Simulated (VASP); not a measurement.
# AlRh (Pm-3m) in VASP: a series of runs

One crystal, AlRh, is run at these levels: r2SCAN; tasks: single point.

Everything below comes from runs of VASP 6.6.1. Logs are shortened: lines on timing, memory, paths and dates and some standing lists are left out, and cuts for length are marked.

### 1 The crystal as given

The structure is cubic, space group Pm-3m (No. 221). Conventional cell: a = 2.977 Å, b = 2.977 Å, c = 2.977 Å, α = 90.00°, β = 90.00°, γ = 90.00°. Around Al (site symmetry m-3m) lie 8 Rh at 2.58 Å. Around Rh (site symmetry m-3m) lie 8 Al at 2.58 Å.

The cell comes from a database or a generator and needn't be the stable form of this composition.

### 2 Single point, r2SCAN

Input file POSCAR:

```
AlRh
1.0
    2.9773224700      0.0000000000      0.0000000000
    0.0000000000      2.9773224700      0.0000000000
    0.0000000000      0.0000000000      2.9773224700
Al Rh
1 1
Direct
    0.0000000000      0.0000000000      0.0000000000
    0.5000000000      0.5000000000      0.5000000000
```

Input file INCAR.step1:

```
SYSTEM = AlRh
  PREC = Accurate
  ENCUT = 520
  ISMEAR = -1
  SIGMA = 0.03
  LREAL = .FALSE.
  LASPH = .TRUE.
  NELM = 100
  NBANDS = 16
  GGA = PE
  ALGO = Normal
  EDIFF = 1E-4
  LWAVE = .TRUE.
  LCHARG = .FALSE.
```

Input file INCAR.step2:

```
SYSTEM = AlRh
  PREC = Accurate
  ENCUT = 520
  EDIFF = 1E-6
  ISMEAR = -1
  SIGMA = 0.03
  LREAL = .FALSE.
  LASPH = .TRUE.
  NELM = 100
  ALGO = Normal
  ISIF = 2
  LWAVE = .FALSE.
  LCHARG = .FALSE.
  METAGGA = R2SCAN
  LMIXTAU = .TRUE.
  NBANDS = 16
  ISTART = 1
```

Input file KPOINTS:

```
regular mesh
0
G
  11 11 11
  0 0 0
```

Potentials or basis: VASP PAW PBE potentials, release 64 (Al, Rh_pv).

The run is started by

```console
cat potpaw_PBE.64/Al/POTCAR potpaw_PBE.64/Rh_pv/POTCAR > POTCAR
cp INCAR.step1 INCAR
mpirun -np 1 vasp_std > vasp.out
cp INCAR.step2 INCAR
mpirun -np 1 vasp_std > vasp.out
```

OUTCAR:

```text
SYSTEM = AlRh
   PREC = Accurate
   ENCUT = 520
   EDIFF = 1E-6
   ISMEAR = -1
   LREAL = .FALSE.
   LASPH = .TRUE.
   NELM = 100
   ISIF = 2
   METAGGA = R2SCAN
   ISTART = 1

 ion  position               nearest neighbor table
   1  0.000  0.000  0.000-   2 2.58   2 2.58   2 2.58   2 2.58   2 2.58   2 2.58   2 2.58   2 2.58

   2  0.500  0.500  0.500-   1 2.58   1 2.58   1 2.58   1 2.58   1 2.58   1 2.58   1 2.58   1 2.58

  LATTYP: Found a simple cubic cell.
 ALAT       =     2.9773224700

  Lattice vectors:

 A1 = (   2.9773224700,   0.0000000000,   0.0000000000)
 A2 = (   0.0000000000,   2.9773224700,   0.0000000000)
 A3 = (   0.0000000000,   0.0000000000,   2.9773224700)

Analysis of symmetry for initial positions (statically):
=====================================================================
 Subroutine PRICEL returns:
 Original cell was already a primitive cell.

 Routine SETGRP: Setting up the symmetry group for a
 simple cubic supercell.

 Subroutine GETGRP returns: Found 48 space group operations
 (whereof 48 operations were pure point group operations)
 out of a pool of 48 trial point group operations.

The static configuration has the point symmetry O_h .

Analysis of symmetry for dynamics (positions and initial velocities):
=====================================================================
 Subroutine PRICEL returns:
 Original cell was already a primitive cell.

 Routine SETGRP: Setting up the symmetry group for a
 simple cubic supercell.

 Subroutine GETGRP returns: Found 48 space group operations
 (whereof 48 operations were pure point group operations)
 out of a pool of 48 trial point group operations.

The dynamic configuration has the point symmetry O_h .

 Subroutine INISYM returns: Found 48 space group operations
 (whereof 48 operations are pure point group operations),
 and found     1 'primitive' translations

----------------------------------------------------------------------------------------

                                     Primitive cell

  volume of cell :      26.3923

  direct lattice vectors                    reciprocal lattice vectors
     2.977322470  0.000000000  0.000000000     0.335872251  0.000000000  0.000000000
     0.000000000  2.977322470  0.000000000     0.000000000  0.335872251  0.000000000
     0.000000000  0.000000000  2.977322470     0.000000000  0.000000000  0.335872251

  length of vectors
     2.977322470  2.977322470  2.977322470     0.335872251  0.335872251  0.335872251

  position of ions in fractional coordinates (direct lattice)
     0.000000000  0.000000000  0.000000000
     0.500000000  0.500000000  0.500000000

  ion indices of the primitive-cell ions
   primitive index   ion index
                 1           1
                 2           2

----------------------------------------------------------------------------------------

 KPOINTS: regular mesh

Automatic generation of k-mesh.
 Grid dimensions read from file:
 generate k-points for:   11   11   11

 Generating k-lattice:

  Cartesian coordinates                     Fractional coordinates (reciprocal lattice)
     0.030533841  0.000000000  0.000000000     0.090909091  0.000000000  0.000000000
     0.000000000  0.030533841  0.000000000     0.000000000  0.090909091  0.000000000
     0.000000000  0.000000000  0.030533841     0.000000000  0.000000000  0.090909091

  Length of vectors
     0.030533841  0.030533841  0.030533841

  Shift w.r.t. Gamma in fractional coordinates (k-lattice)
     0.000000000  0.000000000  0.000000000

 Subroutine IBZKPT returns following result:
 ===========================================

 Found     56 irreducible k-points:

 Following reciprocal coordinates:
            Coordinates               Weight
  0.000000  0.000000  0.000000      1.000000
  0.090909  0.000000  0.000000      6.000000
  0.181818  0.000000  0.000000      6.000000
  0.272727  0.000000  0.000000      6.000000
  0.363636  0.000000  0.000000      6.000000
  0.454545  0.000000  0.000000      6.000000
[... 16 lines left out ...]
  0.181818  0.090909  0.090909     24.000000
  0.272727  0.090909  0.090909     24.000000
 [... further k-points ...]
   k-points           NKPTS =     56   k-points in BZ     NKDIM =     56   number of bands    NBANDS=     16
   number of dos      NEDOS =    301   number of ions     NIONS =      2
   total plane-waves  NPLWV =  13824
   dimension x,y,z NGX =    24 NGY =   24 NGZ =   24
   dimension x,y,z NGXF=    48 NGYF=   48 NGZF=   48
   ions per type =               1   1
   NGX,Y,Z   is equivalent  to a cutoff of  13.40, 13.40, 13.40 a.u.
   NGXF,Y,Z  is equivalent  to a cutoff of  26.80, 26.80, 26.80 a.u.
 SYSTEM =  AlRh
   PREC   = accura    normal or accurate (medium, high low for compatibility)
   ISTART =      1    job   : 0-new  1-cont  2-samecut
   ICHARG =      0    charge: 1-file 2-atom 10-const
   ISPIN  =      1    spin polarized calculation?
   LNONCOLLINEAR =      F non collinear calculations
   LSORBIT =      F    spin-orbit coupling
   LASPH  =      T    aspherical Exc in radial PAW
   ENCUT  =  520.0 eV  38.22 Ry    6.18 a.u.   5.54  5.54  5.54*2*pi/ulx,y,z
   NELM   =    100;   NELMIN=  2; NELMDL=  0     # of ELM steps
   EDIFF  = 0.1E-05   stopping-criterion for ELM
   LREAL  =      F    real-space projection
   EDIFFG = 0.1E-04   stopping-criterion for IOM
   NSW    =      0    number of steps for IOM
   IBRION =     -1    ionic relax: 0-MD 1-quasi-New 2-CG
   NFREE  =      0    steps in history (QN), initial steepest desc. (CG)
   ISIF   =      2    stress and relaxation
   ISYM   =      2    0-nonsym 1-usesym 2-fastsym
   POTIM  = 0.5000    time-step for ionic-motion
   TEBEG  =    0.0;   TEEND  =   0.0 temperature during run
   PSTRESS=    0.0 pullay stress
   NELECT =      18.0000    total number of electrons
   NUPDOWN=      -1.0000    fix difference up-down
   EMIN   =  10.00;   EMAX   =-10.00  energy-range for DOS
   EFERMI =   0.00;   METHOD = LEGACY
   ISMEAR =    -1;   SIGMA  =   0.03  broadening in eV -4-tet -1-fermi 0-gaus
   EFERMI_NEDOS =   21; number of points for ismear=-14 and -15
   IALGO  =     38    algorithm
   IMIX   =      4    mixing-type and parameters
     AMIX     =   0.40;   BMIX     =  1.00
     AMIX_MAG =   1.60;   BMIX_MAG =  1.00
  volume/ion in A,a.u.               =      13.20        89.05
  Fermi-wavevector in a.u.,A,eV,Ry     =   1.441030  2.723152 28.253429  2.076568
  Thomas-Fermi vector in A             =   2.559708
   LORBIT       =      0    0 simple, 1 ext, 2 COOP (PROOUT), +10 PAW based schemes
   METAGGA = R2SCAN    functional components
   LHFCALC =     F    Hartree Fock is set to
   AEXX    =    0.0000 exact exchange contribution
   IVDW    =     0    specifies the selected vdW correction
   LEPSILON=     F    determine dielectric tensor
   LRPA    =     F    only Hartree local field effects (RPA)
 non-spin polarized calculation
  energy-cutoff  :      520.00
  volume of cell :       26.39
 maximum number of plane-waves:       739
 NGX is ok and might be reduce to    24
   NGX = 11   NGY = 11   NGZ = 11

 number of electron      17.9999996 magnetization

 Free energy of the ion-electron system (eV)
  ---------------------------------------------------
  ext. energy  EPLUGINS =         0.00000000
  ---------------------------------------------------
  free energy    TOTEN  =       -33.22062677 eV

  energy without entropy =      -33.21840747  energy(sigma->0) =      -33.21951712

 E-fermi :  11.7051     XC(G=0): -13.6897

 val. band max:       11.5890734312   @ k =   0.4545   0.3636   0.0000
 cond. band min:      11.7339311265   @ k =   0.4545   0.4545   0.1818
 fundamental gap:      0.1448576953
 Fermi energy:        11.7050799226

 k-point     1 :       0.0000    0.0000    0.0000
  band No.  band energies     occupation
      1     -36.6378      2.00000
      2     -36.6378      2.00000
      3     -36.6378      2.00000
      4       0.1715      2.00000
      5       6.4001      2.00000
      6       6.4001      2.00000
[... 8 lines left out ...]
     15      26.7395      0.00000
     16      29.5679      0.00000

 k-point     2 :       0.0909    0.0000    0.0000
  band No.  band energies     occupation
      1     -36.6510      2.00000
      2     -36.6367      2.00000
      3     -36.6367      2.00000
      4       0.3374      2.00000
      5       6.4530      2.00000
      6       6.4537      2.00000
[... 8 lines left out ...]
     15      27.2569      0.00000
     16      29.5688      0.00000

 k-point     3 :       0.1818    0.0000    0.0000
  band No.  band energies     occupation
      1     -36.6863      2.00000
      2     -36.6337      2.00000
      3     -36.6337      2.00000
      4       0.8236      2.00000
      5       6.5465      2.00000
      6       6.6022      2.00000
[... 8 lines left out ...]
     15      28.8588      0.00000
     16      29.2350      0.00000

 k-point     4 :       0.2727    0.0000    0.0000
  band No.  band energies     occupation
      1     -36.7322      2.00000
      2     -36.6298      2.00000
      3     -36.6298      2.00000
      4       1.5972      2.00000
      5       6.4748      2.00000
      6       6.8088      2.00000
[... 8 lines left out ...]
     15      27.4037      0.00000
     16      27.4037      0.00000
[... 324 lines left out ...]
 k-point    22 :       0.0909    0.0909    0.0909
  band No.  band energies     occupation
      1     -36.6497      2.00000
      2     -36.6482      2.00000
      3     -36.6482      2.00000
      4       0.6634      2.00000
      5       6.5656      2.00000
      6       6.5656      2.00000
[... 8 lines left out ...]
     15      28.1186      0.00000
     16      29.5713      0.00000

 k-point    23 :       0.1818    0.0909    0.0909
  band No.  band energies     occupation
      1     -36.6838      2.00000
      2     -36.6460      2.00000
      3     -36.6451      2.00000
      4       1.1372      2.00000
      5       6.6807      2.00000
      6       6.7091      2.00000
[... 8 lines left out ...]
     15      28.1995      0.00000
     16      28.6330      0.00000

 k-point    24 :       0.2727    0.0909    0.0909
  band No.  band energies     occupation
      1     -36.7295      2.00000
      2     -36.6419      2.00000
      3     -36.6412      2.00000
      4       1.8878      2.00000
      5       6.5975      2.00000
      6       6.9141      2.00000
[... 8 lines left out ...]
     15      26.2244      0.00000
     16      27.2053      0.00000

 [... further k-points ...]
[... 5 lines left out ...]
  --------------------------------------------------------------------------------------
  -------------------------------------------------------------------------------------
  Total        0.0412391      0.0412391      0.0412391     -0.0000000      0.0000000     -0.0000000
  in kB        2.5034707      2.5034707      2.5034707     -0.0000000      0.0000000     -0.0000000
  external PRESSURE =       2.5034707 kB  Pullay stress =       0.0000000 kB

 VOLUME and BASIS-vectors are now :
 -----------------------------------------------------------------------------
  energy-cutoff  :      520.00
  volume of cell :       26.39
      direct lattice vectors                 reciprocal lattice vectors
     2.977322470  0.000000000  0.000000000     0.335872251  0.000000000  0.000000000
     0.000000000  2.977322470  0.000000000     0.000000000  0.335872251  0.000000000
     0.000000000  0.000000000  2.977322470     0.000000000  0.000000000  0.335872251

 POSITION                                       TOTAL-FORCE (eV/Angst)
 -----------------------------------------------------------------------------------
      0.00000      0.00000      0.00000         0.000000      0.000000      0.000000
      1.48866      1.48866      1.48866         0.000000      0.000000      0.000000
 -----------------------------------------------------------------------------------
    total drift:                                0.000000     -0.000000     -0.000000

  FREE ENERGIE OF THE ION-ELECTRON SYSTEM (eV)
  ---------------------------------------------------
  free  energy   TOTEN  =       -33.2206267689 eV

  energy  without entropy=      -33.2184074744  energy(sigma->0) =      -33.21951712
```

Run time: 42 s. Hardware: 1 thread of Intel Xeon Platinum 8488C (Sapphire Rapids), shared host; peak memory 0.15 GiB.

Results:

```yaml
Free_energy: -33.2206 eV
Pressure: 0.3 GPa
Band_gap_on_the_k_mesh: none (metal or under the smearing width)
```

Levels at points of the mesh, in eV from the Fermi level:
| k point | band 6 | band 7 | band 8 | band 9 | band 10 | band 11 | band 12 | band 13 |
| --- | --- | --- | --- | --- | --- | --- | --- | --- |
| (0.00, 0.00, 0.00) | -5.30 | -1.96 | -1.96 | -1.96 | 5.30 | 5.30 | 5.30 | 9.84 |

Caveat: the PAW data sets were made with another functional, which shifts forces and pressure a little.

(Part 1 of 2 ends here.)
